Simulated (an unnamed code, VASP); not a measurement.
# Ga2O3 (C2/m): VASP beside the unnamed code, part 2 of 2

One calculation is typed for both programs; each brings its own data sets. How far apart do they land? The cell is taken from a series of runs on this material, whose earlier steps may have relaxed, scaled, displaced or heated it; both programs get it as it stands.

VASP 6.6.1 and the unnamed code.

So far. Step 2 (VASP: single point, PBE0 form with 20 % exact exchange): The run ends at a pressure of 0.79 GPa, with forces up to 0.15 eV/Å.

### Step 3. The unnamed code: single point, PBE0 form with 20 % exact exchange

Level of this step: the unnamed code beside VASP: Kohn-Sham DFT, plane waves, PBE0 form with 20 % exact exchange (unnamed code).

The unnamed code runs on its PAW soft_1 files.

The same cell, functional and mesh now go to the unnamed code.

input.yaml reads:

```yaml
crystal:
  lattice:
    - [12.2779582, 0.0, 0.00786887]
    - [0.0, 9.1418946, 0.0]
    - [-1.38022688, 0.0, 5.64395761]
  atoms:
    - { symbol: Ga, position: [0.341276, 0.0, 0.68544] }
    - { symbol: Ga, position: [0.841276, 0.1666666666667, 0.68544] }
    - { symbol: Ga, position: [0.158724, 0.1666666666667, 0.31456] }
    - { symbol: Ga, position: [0.658724, 0.0, 0.31456] }
    - { symbol: Ga, position: [0.409492, 0.1666666666667, 0.204603] }
    - { symbol: Ga, position: [0.909492, 0.0, 0.204603] }
    - { symbol: Ga, position: [0.090508, 0.0, 0.795397] }
    - { symbol: Ga, position: [0.590508, 0.1666666666667, 0.795397] }
    - { symbol: O, position: [0.003788, 0.1666666666667, 0.744085] }
    - { symbol: O, position: [0.503788, 0.0, 0.744085] }
    - { symbol: O, position: [0.496212, 0.0, 0.255915] }
    - { symbol: O, position: [0.996212, 0.1666666666667, 0.255915] }
    - { symbol: O, position: [0.326787, 0.1666666666667, 0.437239] }
    - { symbol: O, position: [0.826787, 0.0, 0.437239] }
    - { symbol: O, position: [0.173213, 0.0, 0.562761] }
    - { symbol: O, position: [0.673213, 0.1666666666667, 0.562761] }
    - { symbol: O, position: [0.165274, 0.0, 0.109527] }
    - { symbol: O, position: [0.665274, 0.1666666666667, 0.109527] }
    - { symbol: O, position: [0.334726, 0.1666666666667, 0.890473] }
    - { symbol: O, position: [0.834726, 0.0, 0.890473] }
    - { symbol: Ga, position: [0.341276, 0.3333333333333, 0.68544] }
    - { symbol: Ga, position: [0.841276, 0.5, 0.68544] }
    - { symbol: Ga, position: [0.158724, 0.5, 0.31456] }
    - { symbol: Ga, position: [0.658724, 0.3333333333333, 0.31456] }
    - { symbol: Ga, position: [0.409492, 0.5, 0.204603] }
    - { symbol: Ga, position: [0.909492, 0.3333333333333, 0.204603] }
    - { symbol: Ga, position: [0.090508, 0.3333333333333, 0.795397] }
    - { symbol: Ga, position: [0.590508, 0.5, 0.795397] }
    - { symbol: O, position: [0.003788, 0.5, 0.744085] }
    - { symbol: O, position: [0.503788, 0.3333333333333, 0.744085] }
    - { symbol: O, position: [0.496212, 0.3333333333333, 0.255915] }
    - { symbol: O, position: [0.996212, 0.5, 0.255915] }
    - { symbol: O, position: [0.326787, 0.5, 0.437239] }
    - { symbol: O, position: [0.826787, 0.3333333333333, 0.437239] }
    - { symbol: O, position: [0.173213, 0.3333333333333, 0.562761] }
    - { symbol: O, position: [0.673213, 0.5, 0.562761] }
    - { symbol: O, position: [0.165274, 0.3333333333333, 0.109527] }
    - { symbol: O, position: [0.665274, 0.5, 0.109527] }
    - { symbol: O, position: [0.334726, 0.5, 0.890473] }
    - { symbol: O, position: [0.834726, 0.3333333333333, 0.890473] }
    - { symbol: Ga, position: [0.341276, 0.6666666666667, 0.68544] }
    - { symbol: Ga, position: [0.841276, 0.8333333333333, 0.68544] }
    - { symbol: Ga, position: [0.158724, 0.8333333333333, 0.31456] }
    - { symbol: Ga, position: [0.658724, 0.6666666666667, 0.31456] }
    - { symbol: Ga, position: [0.409492, 0.8333333333333, 0.204603] }
    - { symbol: Ga, position: [0.909492, 0.6666666666667, 0.204603] }
    - { symbol: Ga, position: [0.090508, 0.6666666666667, 0.795397] }
    - { symbol: Ga, position: [0.590508, 0.8333333333333, 0.795397] }
    - { symbol: O, position: [0.003788, 0.8333333333333, 0.744085] }
    - { symbol: O, position: [0.503788, 0.6666666666667, 0.744085] }
    - { symbol: O, position: [0.496212, 0.6666666666667, 0.255915] }
    - { symbol: O, position: [0.996212, 0.8333333333333, 0.255915] }
    - { symbol: O, position: [0.326787, 0.8333333333333, 0.437239] }
    - { symbol: O, position: [0.826787, 0.6666666666667, 0.437239] }
    - { symbol: O, position: [0.173213, 0.6666666666667, 0.562761] }
    - { symbol: O, position: [0.673213, 0.8333333333333, 0.562761] }
    - { symbol: O, position: [0.165274, 0.6666666666667, 0.109527] }
    - { symbol: O, position: [0.665274, 0.8333333333333, 0.109527] }
    - { symbol: O, position: [0.334726, 0.8333333333333, 0.890473] }
    - { symbol: O, position: [0.834726, 0.6666666666667, 0.890473] }
basis:
  ecutwfc: 420.0
  ecutrho_ratio: 4
  xc_grid: 2
  fft_grid_basis: typed
  precision: f64
kpoints:
  mp_grid: { grid: [1, 1, 2] }
hamiltonian:
  xc: { preset: pbe0, exx: 0.2 }
  pseudopotentials:
    kind: paw
    paw: { folder: soft_1, O: "soft_1/O.paw", Ga: "soft_1/Ga.paw" }
scf:
  max_iter: 60
  occupations: { method: fixed }
output:
  forces: true
checkpoint:
  write: "../host.a20.run"
  compress: false
  write_wavefunctions: true
  write_every: 100000
```

Run with:

```bash
$ dft run input.yaml --threads 32 --pin off --max-ram 84787MiB --backend cuda --events-out ev --progress --plain --runs-dir out --max-vram 78GiB
```

Numbers of over 12 decimals in the logs are rounded to 6 here.

What it wrote:

```text
Engine: dft, aarch64-unknown-linux-gnu
Pseudopotentials: kind: paw
Pseudopotential: Ga, paw, valence charge 13, recommended cutoff 420 eV (normal), soft_1/Ga.paw
Pseudopotential: O, paw, valence charge 6, recommended cutoff 420 eV (normal), soft_1/O.paw
Functional definition: unnamed
  parameter a_1 = 0.2
  exchange = (1 - a_1)*pbe_x + a_1*exact_x
  correlation = pbe_c
davidson cushion auto → on  (no smearing: the cushion is to keep the highest requested band from converging to the state above it; pin scf.eigensolver.cushion to override)
device memory: the entry about to start is reckoned to put 5.4 GiB on a device that reports 174.1 GiB free (of which the cap on the GPU budget leaves the run 78.0 GiB)
GPU FFT provider: cuFFT
GPU libraries: cuBLAS 13.8.1, cuFFT 12.4.0, cuSOLVER 12.3.2
Crystal: 60 atoms, lattice volume = 633.599 Å³
Basis set: ecut = 420 eV, 12373 PW (Γ), exchange–correlation on 180×128×80 points (8 copies of the dense FFT grid, shifted against one another)
Bands: 324, of which v1, the nominal top of the filled ones, is band 264 counted from 1 (263 counted from 0)
Symmetry: 24 space group operations
Space group: C2/m (ITA 12), of the structure as read, at distance tolerance 8.6e-5 Å
k-points: 2
Non-local potential: Ga, projectors of the file, l = 0: 2, l = 1: 2, l = 2: 3, l = 3: 1
Non-local potential: O, projectors of the file, l = 0: 2, l = 1: 2, l = 2: 1
PAW form: soft (Blöchl's): semilocal exchange-correlation on the pseudo side does not see the compensation charge
PAW frozen core: Ga, regenerated for the run's functional, and the local potential with it (the file was generated under x = pbe(κ = 0.804, μ = 0.219515), c = pbe(β = 0.066725))
PAW frozen core: O, regenerated for the run's functional, and the local potential with it (the file was generated under x = pbe(κ = 0.804, μ = 0.219515), c = pbe(β = 0.066725))
PAW one-centre angular grid: Ga, 590 points (default); XC on 64 Gauss nodes
PAW one-centre angular grid: O, 110 points (default); XC on 64 Gauss nodes
Initial density: superposition of atomic densities (chi_scale 0.1, normalization cell, long waves kept (reshape's long-wave potential 0.04 eV rms))
Initial wavefunctions: pseudopotential atomic-orbital guess
GPU buffer pool allocated for 230400 grid points (all kernels)
GPU transforms: local potential and band sums: pruned to the plane-wave sphere, on 81×64×40
Functional: x = pbe(κ = 0.804, μ = 0.219515), c = pbe(β = 0.066725), warm-up for x = 0.8 pbe(κ = 0.804, μ = 0.219515) + 0.2 exact, c = pbe(β = 0.066725)
SCF iter   1: F=—  HF=-111253.883625 eV  |Δ(HF+E_count)|=         —  Δρ=1.24e-1  dr2=4.73e1  Hψ=1937
preconditioner: auto → none  [insulator: Δε(μ)=2.831 eV  Ē_g=18.817 eV  n_scr=202 (ndim 8)  ℏωp=33.9 eV  f_vac=0.000]
SCF iter   2: F=—  HF=-111241.257640 eV  |Δ(HF+E_count)|=    1.26e1  Δρ=4.57e-2  dr2=5.01e0  Hψ=1793
SCF iter   3: F=—  HF=-111240.045683 eV  |Δ(HF+E_count)|=    1.21e0  Δρ=1.90e-2  dr2=1.53e0  Hψ=1844
SCF iter   4: F=—  HF=-111239.842279 eV  |Δ(HF+E_count)|=   2.03e-1  Δρ=9.01e-3  dr2=4.18e-1  Hψ=1706
iter 5 solved again at ethr=2.26e-6 eV; its pass at ethr=7.92e-5 eV (dr2=1.19e-2 eV) is discarded
SCF iter   5: F=—  HF=-111239.740086 eV  |Δ(HF+E_count)|=   1.02e-1  Δρ=2.04e-3  dr2=1.29e-2  Hψ=3635
SCF iter   6: F=—  HF=-111239.746388 eV  |Δ(HF+E_count)|=   6.30e-3  Δρ=9.26e-4  dr2=3.79e-3  Hψ=1649
SCF iter   7: F=-111239.748346 eV  HF=-111239.748361 eV  |Δ(HF+E_count)|=   1.97e-3  Δρ=1.16e-4  dr2=5.36e-5  Hψ=1751
SCF 1 stopped early in 7 iterations: F = -111239.748346 eV  dr2 = 5.36e-5
  greatest PAW one-centre occupation: 0.998 electrons in one spin orbital (limit 2), on the Ga atom at site 43 (counted from 0), in its partial waves of l = 2
device memory: the entry about to start is reckoned to put 7.2 GiB (of the 7.8 GiB reckoned in all, the device holds 0.6 GiB already) on a device that reports 173.5 GiB free (of which the cap on the GPU budget leaves the run 77.4 GiB)
GPU FFT provider: cuFFT
GPU libraries: cuBLAS 13.8.1, cuFFT 12.4.0, cuSOLVER 12.3.2
Initial density: handed on by an earlier stage of this run
Initial wavefunctions: those handed on with the density
GPU buffer pool allocated for 230400 grid points (all kernels)
GPU transforms: local potential and band sums: pruned to the plane-wave sphere, on 81×64×40
Functional: x = 0.8 pbe(κ = 0.804, μ = 0.219515) + 0.2 exact, c = pbe(β = 0.066725)
Exchange kernel: α = 0.2000, full range, Wigner–Seitz truncation, v(0) = 3993.8432 eV·Å³, q-mesh 1×1×2, nearest image of the exchange supercell L = 9.14 Å, pair-density grid 64×48×32, without the augmentation charges, whose exchange is taken in its separable form by FFT convolution over the k-point mesh (sized by the pseudopotential files, 80×64×40 at the most), smooth part of the exact exchange by density-matrix con
Frozen-core exchange: fock
SCF iter   1: F=—  HF=-111249.238388 eV  |Δ(HF+E_count)|=         —  Δρ=1.41e-2  dr2=5.32e-1  Hψ=4186
preconditioner: auto → none  [insulator: Δε(μ)=4.342 eV  Ē_g=20.906 eV  n_scr=202 (ndim 8)  ℏωp=33.9 eV  f_vac=0.015]
SCF iter   2: F=—  HF=-111249.040653 eV  |Δ(HF+E_count)|=   1.98e-1  Δρ=2.64e-3  dr2=5.09e-2  Hψ=3008
SCF iter   3: F=—  HF=-111249.208677 eV  |Δ(HF+E_count)|=   1.68e-1  Δρ=2.28e-3  dr2=1.76e-2  Hψ=3188
SCF iter   4: F=—  HF=-111249.203760 eV  |Δ(HF+E_count)|=   4.92e-3  Δρ=3.03e-4  dr2=7.26e-4  Hψ=2608
SCF iter   5: F=—  HF=-111249.205742 eV  |Δ(HF+E_count)|=   1.98e-3  Δρ=2.33e-4  dr2=2.31e-4  Hψ=2045
SCF iter   6: F=-111249.205748 eV  HF=-111249.205756 eV  |Δ(HF+E_count)|=   1.36e-5  Δρ=7.22e-5  dr2=3.09e-5  Hψ=1642
SCF 2 stopped early in 6 iterations: F = -111249.205748 eV  dr2 = 3.09e-5
  Residual-converged pass: ⟨swp⟩=4.0  Hψ=2011  notcnv=0  max |occ|·‖R‖ = 6.2e-6 eV (tolerance 6.7e-6 eV)  dr2=3.21e-5  dr2_onsite=7.45e-6  max |Δocc| = 0.0e0
  greatest PAW one-centre occupation: 0.997 electrons in one spin orbital (limit 2), on the Ga atom at site 43 (counted from 0), in its partial waves of l = 2
hybrid outer 1: dexx = +1.877e-1 eV, tail = 6.84e-4 eV
GPU FFT provider: cuFFT
GPU libraries: cuBLAS 13.8.1, cuFFT 12.4.0, cuSOLVER 12.3.2
GPU buffer pool allocated for 230400 grid points (all kernels)
GPU transforms: local potential and band sums: pruned to the plane-wave sphere, on 81×64×40
Exchange kernel: α = 0.2000, full range, Wigner–Seitz truncation, v(0) = 3993.8432 eV·Å³, q-mesh 1×1×2, nearest image of the exchange supercell L = 9.14 Å, pair-density grid 64×48×32, without the augmentation charges, whose exchange is taken in its separable form by FFT convolution over the k-point mesh (sized by the pseudopotential files, 80×64×40 at the most), smooth part of the exact exchange by density-matrix con
Frozen-core exchange: fock
SCF iter   1: F=—  HF=-111249.201263 eV  |Δ(HF+E_count)|=         —  Δρ=6.58e-5  dr2=2.43e-5  Hψ=1549
preconditioner: auto → none  [insulator: Δε(μ)=4.362 eV  Ē_g=20.826 eV  n_scr=202 (ndim 8)  ℏωp=33.9 eV  f_vac=0.019]
SCF iter   2: F=—  HF=-111249.201286 eV  |Δ(HF+E_count)|=   2.32e-5  Δρ=1.75e-5  dr2=9.95e-7  Hψ=2567
SCF iter   3: F=—  HF=-111249.201288 eV  |Δ(HF+E_count)|=   1.50e-6  Δρ=1.30e-5  dr2=6.83e-7  Hψ=2063
SCF iter   4: F=—  HF=-111249.201288 eV  |Δ(HF+E_count)|=   7.09e-8  Δρ=4.07e-6  dr2=6.01e-8  Hψ=1620
SCF iter   5: F=-111249.201288 eV  HF=-111249.201288 eV  |Δ(HF+E_count)|=   3.97e-8  Δρ=1.63e-6  dr2=1.13e-8  Hψ=1823
SCF 3 converged in 5 iterations: F = -111249.201288 eV  dr2 = 1.13e-8
  Residual-converged pass: ⟨swp⟩=3.0  Hψ=1406  notcnv=0  max |occ|·‖R‖ = 2.1e-6 eV (tolerance 2.4e-6 eV)  dr2=1.14e-8  dr2_onsite=3.37e-9  max |Δocc| = 0.0e0
hybrid outer 2: dexx = +1.077e-5 eV, tail = 2.57e-7 eV, Δε = 2.41e-3 eV (about 5.82e-5 eV left of the loop's levels), ΔF = 3.28e-3 eV/Å (tail 5.06e-4)
hybrid SCF converged: 2 outer / 11 inner (+7 warm-up), last move |dexx| = 1.08e-5 eV, tail = 2.57e-7 eV
Stability not checked: this state was not tested for a lower state beside it, because the functional holds exact exchange (a hybrid, or Hartree-Fock), whose exchange loop this test does not read (fock_operator; see scf.lower_state_search)
Free energy (F): -111249.201286 eV
Frozen-core exchange: fock
Harris-Foulkes:  -111249.201286 eV  (|F-HF|=9.46e-10)
Internal energy: -111249.201286 eV  (E = F + TS)
E sigma→0 (E₀):  -111249.201286 eV
Fermi energy:    6.684129 eV
--- Per-component energies (eV) ---
  E_band       = -1792.588477
  E_kinetic    = 8796.591225
  E_local      = -42135.276663  (includes V_loc(G=0)·N_el)
  E_nonlocal   = -198.082231
  E_hartree    = 24708.676122
  E_xc         = -3315.307400
  E_vxc        = -3753.452641  (∫ρ·V_xc dr)
  E_exx        = -1670.012162  (= α·E_x^exact, valence–valence)
  E_paw        = -53038.243696  (= ΣΔE_a)
  E_vpaw       = -10579.713595  (= ΣTr[D̂ρ^β])
  E_aug_tail   = 0.021987  (compensation charges beyond the density's cutoff)
  E_ewald      = -44398.123492
  E_core_change = 0.555020  (= ΣΔE_core)
  E_smearing   = -0.000000  (= −TS)
  E_closure    = 0.000003  (closes the sum)
  Σ components = -111249.201286   (vs F -111249.201286, Δ=1.46e-11)
--- Forces (eV/Å), atoms counted from 1 ---
  atom   1  Ga    -0.04165051    -0.00000000     0.00685195
  atom   2  Ga    -0.04165051    -0.00000000     0.00685195
  atom   3  Ga     0.04165051     0.00000000    -0.00685195
  atom   4  Ga     0.04165051     0.00000000    -0.00685195
  atom   5  Ga    -0.03198024    -0.00000000     0.00740359
  atom   6  Ga    -0.03198024    -0.00000000     0.00740359
  [... 54 more lines of this table ...]
  max |Σ_I F_I| component: 6.94e-17 eV/Å
--- Band table (eV) ---
  k-point 0: bands = ["-13.3810", "-13.0303", "-12.8602", "-12.6907", "-12.6907", "-12.4237", "-12.4237", "-12.4049", "-12.4049", "-12.2346", "-12.2186", "-12.2093", "-12.0942", "-12.0559", "-12.0559"
  k-point 1: bands = ["-13.1037", "-12.9739", "-12.6359", "-12.5562", "-12.5127", "-12.5127", "-12.3980", "-12.3980", "-12.3754", "-12.2411", "-12.2411", "-12.2272", "-12.2204", "-12.2204", "-12.0893"
  guard bands above this table: 30 of the run's 324 bands. The solve was not asked for them (output.publish_guard_bands: true or output.eigenvalues: true publishes all)
```

The job ended after 6.3 s (1 × NVIDIA GB200 (shared by up to 2 runs) with 32 threads of Arm Neoverse V2, shared host; peak memory 1.9 GiB).

### Step 4. Differences

Known differences besides the potentials themselves: exact exchange at q = 0 is treated differently, which shows on coarse meshes; VASP keeps PBE cores, the unnamed code makes them for the functional; fixed occupations in the unnamed code, narrow Gaussian smearing in VASP; the cutoff is 420 eV in the unnamed code and 520 eV in VASP (PREC = Accurate, projectors in real space); VASP takes a coarser grid for exact exchange (PRECFOCK = Fast). Total energies have different zeros and are not compared.

Compared:

```
              quantity  unnamed  VASP  difference
gap on the k mesh (eV)   4.362  4.383      -0.020
```

Forces on 8 of the 60 atoms, those with the largest forces and the largest differences (eV/Å; atoms numbered as in POSCAR):

```csv
atom,"unnamed code x, y, z","VASP x, y, z"
O36,"0.125, 0.000, 0.078","0.110, 0.000, 0.098"
O45,"-0.125, 0.000, -0.078","-0.108, -0.003, -0.095"
O46,"-0.125, 0.000, -0.078","-0.110, 0.000, -0.098"
O47,"0.125, 0.000, 0.078","0.110, 0.000, 0.098"
O48,"0.125, 0.000, 0.078","0.108, -0.003, 0.095"
O58,"-0.125, 0.000, -0.078","-0.108, -0.003, -0.095"
O59,"0.125, 0.000, 0.078","0.108, -0.003, 0.095"
O60,"0.125, 0.000, 0.078","0.108, 0.003, 0.095"
```

The forces differ by 9.9 meV/Å r.m.s., which is 19.3 % of the r.m.s. force of 0.051 eV/Å (both taken over all components). A gap on the mesh is an upper bound, since the band edges may lie between its points.

### Step 5. Outcome

```
r.m.s. force difference (single point, PBE0 form with 20 % exact exchange) : 9.9 meV/Å
```

What this shows: The r.m.s. force difference is 9.9 meV/Å (single point, PBE0 form with 20 % exact exchange), within the 12 meV/Å picked in this series as the mark of a large difference. Such differences can come from data sets, numerical settings and the points named under the comparisons, not from the functional's error against experiment.

[Lines on the potential files, build, host, timing and source positions are cut from VASP's logs without a mark.]

[Logs are printed without paths, hosts, clocks, repeated set-up lines and the standing remarks that a program may print on its own settings, such as how far it seeks lower states.]

[Hosts, paths, dates, database ids (printed as entryN), source tags and the programs' standing remarks are cut or masked in the printed files.]

[VASP runs that did not converge can be left out without a line of their own.]
